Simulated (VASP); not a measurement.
# NbRu (P4/mmm) in VASP: notebook, part 4 of 7

VASP 6.6.1. Earlier steps stand in the parts before.

### Step 51. Equation of state, PBE, 15.67 Å³/atom

INCAR reads:

```
  PREC = Normal
  ENCUT = 460
  EDIFF = 1E-6
  ISMEAR = -1
  SIGMA = 0.15
  LREAL = F
  LASPH = T
  NELM = 100
  ALGO = Normal
  ISIF = 2
  LWAVE = F
  LCHARG = F
  GGA = PE
  ADDGRID = F
```

KPOINTS reads:

```
Automatic mesh
0
Gamma
  10 10 9
```

POSCAR reads:

```
NbRu
1.0
    3.0297049021      0.0000000000      0.0000000000
    0.0000000000      3.0297049021      0.0000000000
    0.0000000000      0.0000000000      3.4134675231
Ru Nb
1 1
Direct
    0.5000000000      0.5000000000      0.5000000000
    0.0000000000      0.0000000000      0.0000000000
```

Potentials or basis: VASP PAW PBE potentials, release 64 (Ru, Nb_pv).

On the command line:

```console
$ cat potpaw_PBE.64/Ru/POTCAR potpaw_PBE.64/Nb_pv/POTCAR > POTCAR
$ mpirun -np 1 vasp_std > vasp.out
```

Run time: 11 s. Hardware: 1 thread of Intel Xeon Platinum 8488C (Sapphire Rapids), shared host; peak memory 0.15 GiB.

These settings aren't checked as converged: the numbers below hold their error.

What came out:

```yaml
Free_energy: -19.7305 eV
Pressure: 6.8 GPa
Band_gap_on_the_k_mesh: none (metal or under the smearing width)
```

### Step 52. Equation of state, PBE, 14.75 Å³/atom

Edit INCAR of step 51 so:

```diff
@@ -1,2 +1,2 @@
-  PREC = Normal
+  PREC = Accurate
   ENCUT = 460
@@ -5,3 +5,3 @@
   SIGMA = 0.15
-  LREAL = F
+  LREAL = Auto
   LASPH = T
```

KPOINTS is that of step 51.

POSCAR reads:

```
NbRu
1.0
    2.9696948977      0.0000000000      0.0000000000
    0.0000000000      2.9696948977      0.0000000000
    0.0000000000      0.0000000000      3.3458562515
Ru Nb
1 1
Direct
    0.5000000000      0.5000000000      0.5000000000
    0.0000000000      0.0000000000      0.0000000000
```

On the command line:

```console
$ cat potpaw_PBE.64/Ru/POTCAR potpaw_PBE.64/Nb_pv/POTCAR > POTCAR
$ mpirun -np 1 vasp_std > vasp.out
```

Wall time 43 s (1 thread of Intel Xeon Platinum 8488C (Sapphire Rapids), shared host); peak memory 0.15 GiB.

The run converged, but some of its settings lie outside the range that counts as converged, so its numbers aren't taken as properties of the crystal.

What came out:

| Quantity | Value |
| --- | --- |
| Free energy | -19.5544 eV |
| Pressure | 24.9 GPa |
| Band gap on the k mesh | none (metal or under the smearing width) |

### Step 53. Equation of state, PBE, 15.67 Å³/atom

INCAR is that of step 52.

KPOINTS is that of step 52.

POSCAR reads:

```
NbRu
1.0
    3.0297049021      0.0000000000      0.0000000000
    0.0000000000      3.0297049021      0.0000000000
    0.0000000000      0.0000000000      3.4134675231
Ru Nb
1 1
Direct
    0.5000000000      0.5000000000      0.5000000000
    0.0000000000      0.0000000000      0.0000000000
```

On the command line:

```console
$ cat potpaw_PBE.64/Ru/POTCAR potpaw_PBE.64/Nb_pv/POTCAR > POTCAR
$ mpirun -np 1 vasp_std > vasp.out
```

Wall time 40 s (1 thread of Intel Xeon Platinum 8488C (Sapphire Rapids), shared host); peak memory 0.16 GiB.

These settings aren't checked as converged: the numbers below hold their error.

What came out:

```
Free energy            : -19.7310 eV
Pressure               : 6.8 GPa
Band gap on the k mesh : none (metal or under the smearing width)
```

### Step 54. Equation of state, PBE, 14.75 Å³/atom

Edit INCAR of step 53 so:

```diff
@@ -2,6 +2,6 @@
   ENCUT = 460
-  EDIFF = 1E-6
+  EDIFF = 0.01
   ISMEAR = -1
   SIGMA = 0.15
-  LREAL = Auto
+  LREAL = F
   LASPH = T
```

KPOINTS is that of step 53.

POSCAR reads:

```
NbRu
1.0
    2.9696948977      0.0000000000      0.0000000000
    0.0000000000      2.9696948977      0.0000000000
    0.0000000000      0.0000000000      3.3458562515
Ru Nb
1 1
Direct
    0.5000000000      0.5000000000      0.5000000000
    0.0000000000      0.0000000000      0.0000000000
```

Potentials or basis: VASP PAW PBE potentials, release 64 (Ru, Nb_pv).

On the command line:

```console
$ cat potpaw_PBE.64/Ru/POTCAR potpaw_PBE.64/Nb_pv/POTCAR > POTCAR
$ mpirun -np 1 vasp_std > vasp.out
```

Run time: 11 s. Hardware: 1 thread of Intel Xeon Platinum 8488C (Sapphire Rapids), shared host; peak memory 0.16 GiB.

The run converged, but some of its settings lie outside the range that counts as converged, so its numbers aren't taken as properties of the crystal.

Results:

```yaml
Free_energy: -19.5540 eV
Pressure: 24.6 GPa
Band_gap_on_the_k_mesh: none (metal or under the smearing width)
```

### Step 55. Equation of state, PBE, 15.67 Å³/atom

INCAR is that of step 54.

KPOINTS is that of step 54.

POSCAR reads:

```
NbRu
1.0
    3.0297049021      0.0000000000      0.0000000000
    0.0000000000      3.0297049021      0.0000000000
    0.0000000000      0.0000000000      3.4134675231
Ru Nb
1 1
Direct
    0.5000000000      0.5000000000      0.5000000000
    0.0000000000      0.0000000000      0.0000000000
```

On the command line:

```console
$ cat potpaw_PBE.64/Ru/POTCAR potpaw_PBE.64/Nb_pv/POTCAR > POTCAR
$ mpirun -np 1 vasp_std > vasp.out
```

Run time: 11 s. Hardware: 1 thread of Intel Xeon Platinum 8488C (Sapphire Rapids), shared host; peak memory 0.17 GiB.

The run converged, but some of its settings lie outside the range that counts as converged, so its numbers aren't taken as properties of the crystal.

Results:

```yaml
Free_energy: -19.7313 eV
Pressure: 6.8 GPa
Band_gap_on_the_k_mesh: none (metal or under the smearing width)
```

### Step 56. Equation of state, PBE, 14.75 Å³/atom

Edit INCAR of step 55 so:

```diff
@@ -2,3 +2,3 @@
   ENCUT = 460
-  EDIFF = 0.01
+  EDIFF = 0.001
   ISMEAR = -1
```

KPOINTS is that of step 55.

POSCAR reads:

```
NbRu
1.0
    2.9696948977      0.0000000000      0.0000000000
    0.0000000000      2.9696948977      0.0000000000
    0.0000000000      0.0000000000      3.3458562515
Ru Nb
1 1
Direct
    0.5000000000      0.5000000000      0.5000000000
    0.0000000000      0.0000000000      0.0000000000
```

On the command line:

```console
$ cat potpaw_PBE.64/Ru/POTCAR potpaw_PBE.64/Nb_pv/POTCAR > POTCAR
$ mpirun -np 1 vasp_std > vasp.out
```

It took 17 s on 1 thread of Intel Xeon Platinum 8488C (Sapphire Rapids), shared host; peak memory 0.16 GiB.

The run converged, but some of its settings lie outside the range that counts as converged, so its numbers aren't taken as properties of the crystal.

Results:

- Free energy: -19.5539 eV
- Pressure: 24.4 GPa
- Band gap on the k mesh: none (metal or under the smearing width)

### Step 57. Equation of state, PBE, 15.67 Å³/atom

INCAR is that of step 56.

KPOINTS is that of step 56.

POSCAR reads:

```
NbRu
1.0
    3.0297049021      0.0000000000      0.0000000000
    0.0000000000      3.0297049021      0.0000000000
    0.0000000000      0.0000000000      3.4134675231
Ru Nb
1 1
Direct
    0.5000000000      0.5000000000      0.5000000000
    0.0000000000      0.0000000000      0.0000000000
```

Potentials or basis: VASP PAW PBE potentials, release 64 (Ru, Nb_pv).

On the command line:

```console
$ cat potpaw_PBE.64/Ru/POTCAR potpaw_PBE.64/Nb_pv/POTCAR > POTCAR
$ mpirun -np 1 vasp_std > vasp.out
```

Wall time 20 s (1 thread of Intel Xeon Platinum 8488C (Sapphire Rapids), shared host); peak memory 0.17 GiB.

These settings aren't checked as converged: the numbers below hold their error.

What came out:

* Free energy: -19.7305 eV
* Pressure: 6.7 GPa
* Band gap on the k mesh: none (metal or under the smearing width)

### Step 58. Equation of state, PBE, 14.75 Å³/atom

Edit INCAR of step 57 so:

```diff
@@ -2,3 +2,3 @@
   ENCUT = 460
-  EDIFF = 0.001
+  EDIFF = 1E-4
   ISMEAR = -1
```

KPOINTS is that of step 57.

POSCAR reads:

```
NbRu
1.0
    2.9696948977      0.0000000000      0.0000000000
    0.0000000000      2.9696948977      0.0000000000
    0.0000000000      0.0000000000      3.3458562515
Ru Nb
1 1
Direct
    0.5000000000      0.5000000000      0.5000000000
    0.0000000000      0.0000000000      0.0000000000
```

On the command line:

```console
$ cat potpaw_PBE.64/Ru/POTCAR potpaw_PBE.64/Nb_pv/POTCAR > POTCAR
$ mpirun -np 1 vasp_std > vasp.out
```

Run time: 15 s. Hardware: 1 thread of Intel Xeon Platinum 8488C (Sapphire Rapids), shared host; peak memory 0.17 GiB.

The run converged, but some of its settings lie outside the range that counts as converged, so its numbers aren't taken as properties of the crystal.

What came out:

| Property | Result |
| --- | --- |
| Free energy | -19.5539 eV |
| Pressure | 24.8 GPa |
| Band gap on the k mesh | none (metal or under the smearing width) |

### Step 59. Equation of state, PBE, 15.67 Å³/atom

INCAR is that of step 58.

KPOINTS is that of step 58.

POSCAR reads:

```
NbRu
1.0
    3.0297049021      0.0000000000      0.0000000000
    0.0000000000      3.0297049021      0.0000000000
    0.0000000000      0.0000000000      3.4134675231
Ru Nb
1 1
Direct
    0.5000000000      0.5000000000      0.5000000000
    0.0000000000      0.0000000000      0.0000000000
```

On the command line:

```console
$ cat potpaw_PBE.64/Ru/POTCAR potpaw_PBE.64/Nb_pv/POTCAR > POTCAR
$ mpirun -np 1 vasp_std > vasp.out
```

Run time: 16 s. Hardware: 1 thread of Intel Xeon Platinum 8488C (Sapphire Rapids), shared host; peak memory 0.17 GiB.

These settings aren't checked as converged: the numbers below hold their error.

Results:

| Property | Result |
| --- | --- |
| Free energy | -19.7305 eV |
| Pressure | 6.6 GPa |
| Band gap on the k mesh | none (metal or under the smearing width) |

### Step 60. Equation of state, PBE, 14.75 Å³/atom

Edit INCAR of step 59 so:

```diff
@@ -2,3 +2,3 @@
   ENCUT = 460
-  EDIFF = 1E-4
+  EDIFF = 1E-5
   ISMEAR = -1
```

KPOINTS is that of step 59.

POSCAR reads:

```
NbRu
1.0
    2.9696948977      0.0000000000      0.0000000000
    0.0000000000      2.9696948977      0.0000000000
    0.0000000000      0.0000000000      3.3458562515
Ru Nb
1 1
Direct
    0.5000000000      0.5000000000      0.5000000000
    0.0000000000      0.0000000000      0.0000000000
```

Potentials or basis: VASP PAW PBE potentials, release 64 (Ru, Nb_pv).

On the command line:

```console
$ cat potpaw_PBE.64/Ru/POTCAR potpaw_PBE.64/Nb_pv/POTCAR > POTCAR
$ mpirun -np 1 vasp_std > vasp.out
```

Wall time 20 s (1 thread of Intel Xeon Platinum 8488C (Sapphire Rapids), shared host); peak memory 0.17 GiB.

The run converged, but some of its settings lie outside the range that counts as converged, so its numbers aren't taken as properties of the crystal.

Results:

- Free energy: -19.5539 eV
- Pressure: 25.0 GPa
- Band gap on the k mesh: none (metal or under the smearing width)

### Step 61. Equation of state, PBE, 15.67 Å³/atom

INCAR is that of step 60.

KPOINTS is that of step 60.

POSCAR reads:

```
NbRu
1.0
    3.0297049021      0.0000000000      0.0000000000
    0.0000000000      3.0297049021      0.0000000000
    0.0000000000      0.0000000000      3.4134675231
Ru Nb
1 1
Direct
    0.5000000000      0.5000000000      0.5000000000
    0.0000000000      0.0000000000      0.0000000000
```

On the command line:

```console
$ cat potpaw_PBE.64/Ru/POTCAR potpaw_PBE.64/Nb_pv/POTCAR > POTCAR
$ mpirun -np 1 vasp_std > vasp.out
```

Wall time 16 s (1 thread of Intel Xeon Platinum 8488C (Sapphire Rapids), shared host); peak memory 0.17 GiB.

These settings aren't checked as converged: the numbers below hold their error.

Results:

```yaml
Free_energy: -19.7305 eV
Pressure: 6.8 GPa
Band_gap_on_the_k_mesh: none (metal or under the smearing width)
```

### Step 62. Equation of state, PBE, 14.75 Å³/atom

Edit INCAR of step 61 so:

```diff
@@ -2,3 +2,3 @@
   ENCUT = 460
-  EDIFF = 1E-5
+  EDIFF = 1E-6
   ISMEAR = -1
@@ -13,2 +13,2 @@
   GGA = PE
-  ADDGRID = F
+  ADDGRID = T
```

KPOINTS is that of step 61.

POSCAR reads:

```
NbRu
1.0
    2.9696948977      0.0000000000      0.0000000000
    0.0000000000      2.9696948977      0.0000000000
    0.0000000000      0.0000000000      3.3458562515
Ru Nb
1 1
Direct
    0.5000000000      0.5000000000      0.5000000000
    0.0000000000      0.0000000000      0.0000000000
```

On the command line:

```console
$ cat potpaw_PBE.64/Ru/POTCAR potpaw_PBE.64/Nb_pv/POTCAR > POTCAR
$ mpirun -np 1 vasp_std > vasp.out
```

It took 32 s on 1 thread of Intel Xeon Platinum 8488C (Sapphire Rapids), shared host; peak memory 0.24 GiB.

These settings aren't checked as converged: the numbers below hold their error.

What came out:

```yaml
Free_energy: -19.5539 eV
Pressure: 24.9 GPa
Band_gap_on_the_k_mesh: none (metal or under the smearing width)
```

### Step 63. Equation of state, PBE, 15.67 Å³/atom

INCAR is that of step 62.

KPOINTS is that of step 62.

POSCAR reads:

```
NbRu
1.0
    3.0297049021      0.0000000000      0.0000000000
    0.0000000000      3.0297049021      0.0000000000
    0.0000000000      0.0000000000      3.4134675231
Ru Nb
1 1
Direct
    0.5000000000      0.5000000000      0.5000000000
    0.0000000000      0.0000000000      0.0000000000
```

Potentials or basis: VASP PAW PBE potentials, release 64 (Ru, Nb_pv).

On the command line:

```console
$ cat potpaw_PBE.64/Ru/POTCAR potpaw_PBE.64/Nb_pv/POTCAR > POTCAR
$ mpirun -np 1 vasp_std > vasp.out
```

Wall time 33 s (1 thread of Intel Xeon Platinum 8488C (Sapphire Rapids), shared host); peak memory 0.24 GiB.

These settings aren't checked as converged: the numbers below hold their error.

Results:

```
Free energy            : -19.7305 eV
Pressure               : 6.8 GPa
Band gap on the k mesh : none (metal or under the smearing width)
```

### Step 64. Equation of state, PBE, 14.75 Å³/atom

Edit INCAR of step 63 so:

```diff
@@ -6,3 +6,3 @@
   LREAL = F
-  LASPH = T
+  LASPH = F
   NELM = 100
@@ -13,2 +13,2 @@
   GGA = PE
-  ADDGRID = T
+  ADDGRID = F
```

KPOINTS is that of step 63.

POSCAR reads:

```
NbRu
1.0
    2.9696948977      0.0000000000      0.0000000000
    0.0000000000      2.9696948977      0.0000000000
    0.0000000000      0.0000000000      3.3458562515
Ru Nb
1 1
Direct
    0.5000000000      0.5000000000      0.5000000000
    0.0000000000      0.0000000000      0.0000000000
```

On the command line:

```console
$ cat potpaw_PBE.64/Ru/POTCAR potpaw_PBE.64/Nb_pv/POTCAR > POTCAR
$ mpirun -np 1 vasp_std > vasp.out
```

Run time: 15 s. Hardware: 1 thread of Intel Xeon Platinum 8488C (Sapphire Rapids), shared host; peak memory 0.16 GiB.

These settings aren't checked as converged: the numbers below hold their error.

Results:

```yaml
Free_energy: -19.5513 eV
Pressure: 24.9 GPa
Band_gap_on_the_k_mesh: none (metal or under the smearing width)
```

### Step 65. Equation of state, PBE, 15.67 Å³/atom

INCAR is that of step 64.

KPOINTS is that of step 64.

POSCAR reads:

```
NbRu
1.0
    3.0297049021      0.0000000000      0.0000000000
    0.0000000000      3.0297049021      0.0000000000
    0.0000000000      0.0000000000      3.4134675231
Ru Nb
1 1
Direct
    0.5000000000      0.5000000000      0.5000000000
    0.0000000000      0.0000000000      0.0000000000
```

On the command line:

```console
$ cat potpaw_PBE.64/Ru/POTCAR potpaw_PBE.64/Nb_pv/POTCAR > POTCAR
$ mpirun -np 1 vasp_std > vasp.out
```

Wall time 16 s (1 thread of Intel Xeon Platinum 8488C (Sapphire Rapids), shared host); peak memory 0.17 GiB.

The run converged, but some of its settings lie outside the range that counts as converged, so its numbers aren't taken as properties of the crystal.

Results:

- Free energy: -19.7279 eV
- Pressure: 6.8 GPa
- Band gap on the k mesh: none (metal or under the smearing width)

### Step 66. Equation of state, PBE, 14.75 Å³/atom

INCAR reads:

```
  PREC = Normal
  ENCUT = 460
  EDIFF = 1E-4
  ISMEAR = -1
  SIGMA = 0.15
  LREAL = Auto
  LASPH = T
  NELM = 100
  ALGO = Normal
  ISIF = 2
  LWAVE = F
  LCHARG = F
  GGA = PE
  ADDGRID = F
```

KPOINTS is that of step 65.

POSCAR reads:

```
NbRu
1.0
    2.9696948977      0.0000000000      0.0000000000
    0.0000000000      2.9696948977      0.0000000000
    0.0000000000      0.0000000000      3.3458562515
Ru Nb
1 1
Direct
    0.5000000000      0.5000000000      0.5000000000
    0.0000000000      0.0000000000      0.0000000000
```

Potentials or basis: VASP PAW PBE potentials, release 64 (Ru, Nb_pv).

On the command line:

```console
$ cat potpaw_PBE.64/Ru/POTCAR potpaw_PBE.64/Nb_pv/POTCAR > POTCAR
$ mpirun -np 1 vasp_std > vasp.out
```

It took 15 s on 1 thread of Intel Xeon Platinum 8488C (Sapphire Rapids), shared host; peak memory 0.13 GiB.

These settings aren't checked as converged: the numbers below hold their error.

Results:

```
Free energy            : -19.5533 eV
Pressure               : 25.0 GPa
Band gap on the k mesh : none (metal or under the smearing width)
```

### Step 67. Equation of state, PBE, 15.67 Å³/atom

INCAR is that of step 66.

KPOINTS is that of step 66.

POSCAR reads:

```
NbRu
1.0
    3.0297049021      0.0000000000      0.0000000000
    0.0000000000      3.0297049021      0.0000000000
    0.0000000000      0.0000000000      3.4134675231
Ru Nb
1 1
Direct
    0.5000000000      0.5000000000      0.5000000000
    0.0000000000      0.0000000000      0.0000000000
```

On the command line:

```console
$ cat potpaw_PBE.64/Ru/POTCAR potpaw_PBE.64/Nb_pv/POTCAR > POTCAR
$ mpirun -np 1 vasp_std > vasp.out
```

Wall time 14 s (1 thread of Intel Xeon Platinum 8488C (Sapphire Rapids), shared host); peak memory 0.13 GiB.

These settings aren't checked as converged: the numbers below hold their error.

Results:

| Quantity | Value |
| --- | --- |
| Free energy | -19.7326 eV |
| Pressure | 5.7 GPa |
| Band gap on the k mesh | none (metal or under the smearing width) |

### Step 68. Equation of state, PBE, 14.75 Å³/atom

INCAR reads:

```
  PREC = Accurate
  ENCUT = 340
  EDIFF = 1E-6
  ISMEAR = -1
  SIGMA = 0.15
  LREAL = F
  LASPH = T
  NELM = 100
  ALGO = Normal
  ISIF = 2
  LWAVE = F
  LCHARG = F
  GGA = PE
  ADDGRID = F
```

KPOINTS reads:

```
Automatic mesh
0
Gamma
  12 12 10
```

POSCAR reads:

```
NbRu
1.0
    2.9696948977      0.0000000000      0.0000000000
    0.0000000000      2.9696948977      0.0000000000
    0.0000000000      0.0000000000      3.3458562515
Ru Nb
1 1
Direct
    0.5000000000      0.5000000000      0.5000000000
    0.0000000000      0.0000000000      0.0000000000
```

On the command line:

```console
$ cat potpaw_PBE.64/Ru/POTCAR potpaw_PBE.64/Nb_pv/POTCAR > POTCAR
$ mpirun -np 1 vasp_std > vasp.out
```

It took 23 s on 1 thread of Intel Xeon Platinum 8488C (Sapphire Rapids), shared host; peak memory 0.15 GiB.

These settings aren't checked as converged: the numbers below hold their error.

What came out:

```yaml
Free_energy: -19.5461 eV
Pressure: 24.7 GPa
Band_gap_on_the_k_mesh: none (metal or under the smearing width)
```

### Step 69. Equation of state, PBE, 15.67 Å³/atom

INCAR is that of step 68.

KPOINTS is that of step 68.

POSCAR reads:

```
NbRu
1.0
    3.0297049021      0.0000000000      0.0000000000
    0.0000000000      3.0297049021      0.0000000000
    0.0000000000      0.0000000000      3.4134675231
Ru Nb
1 1
Direct
    0.5000000000      0.5000000000      0.5000000000
    0.0000000000      0.0000000000      0.0000000000
```

Potentials or basis: VASP PAW PBE potentials, release 64 (Ru, Nb_pv).

On the command line:

```console
$ cat potpaw_PBE.64/Ru/POTCAR potpaw_PBE.64/Nb_pv/POTCAR > POTCAR
$ mpirun -np 1 vasp_std > vasp.out
```

Wall time 24 s (1 thread of Intel Xeon Platinum 8488C (Sapphire Rapids), shared host); peak memory 0.16 GiB.

These settings aren't checked as converged: the numbers below hold their error.

What came out:

```yaml
Free_energy: -19.7234 eV
Pressure: 6.6 GPa
Band_gap_on_the_k_mesh: none (metal or under the smearing width)
```

### Step 70. Equation of state, PBE, 14.75 Å³/atom

Edit INCAR of step 69 so:

```diff
@@ -1,3 +1,3 @@
   PREC = Accurate
-  ENCUT = 340
+  ENCUT = 520
   EDIFF = 1E-6
```

KPOINTS reads:

```
Automatic mesh
0
Gamma
  10 10 9
```

POSCAR reads:

```
NbRu
1.0
    2.9696948977      0.0000000000      0.0000000000
    0.0000000000      2.9696948977      0.0000000000
    0.0000000000      0.0000000000      3.3458562515
Ru Nb
1 1
Direct
    0.5000000000      0.5000000000      0.5000000000
    0.0000000000      0.0000000000      0.0000000000
```

On the command line:

```console
$ cat potpaw_PBE.64/Ru/POTCAR potpaw_PBE.64/Nb_pv/POTCAR > POTCAR
$ mpirun -np 1 vasp_std > vasp.out
```

It took 23 s on 1 thread of Intel Xeon Platinum 8488C (Sapphire Rapids), shared host; peak memory 0.17 GiB.

The run converged, but some of its settings lie outside the range that counts as converged, so its numbers aren't taken as properties of the crystal.

What came out:

```yaml
Free_energy: -19.5546 eV
Pressure: 25.0 GPa
Band_gap_on_the_k_mesh: none (metal or under the smearing width)
```

### Step 71. Equation of state, PBE, 15.67 Å³/atom

INCAR is that of step 70.

KPOINTS is that of step 70.

POSCAR reads:

```
NbRu
1.0
    3.0297049021      0.0000000000      0.0000000000
    0.0000000000      3.0297049021      0.0000000000
    0.0000000000      0.0000000000      3.4134675231
Ru Nb
1 1
Direct
    0.5000000000      0.5000000000      0.5000000000
    0.0000000000      0.0000000000      0.0000000000
```

On the command line:

```console
$ cat potpaw_PBE.64/Ru/POTCAR potpaw_PBE.64/Nb_pv/POTCAR > POTCAR
$ mpirun -np 1 vasp_std > vasp.out
```

It took 23 s on 1 thread of Intel Xeon Platinum 8488C (Sapphire Rapids), shared host; peak memory 0.18 GiB.

These settings aren't checked as converged: the numbers below hold their error.

What came out:

* Free energy: -19.7314 eV
* Pressure: 6.9 GPa
* Band gap on the k mesh: none (metal or under the smearing width)

(Part 4 of 7 ends here.)
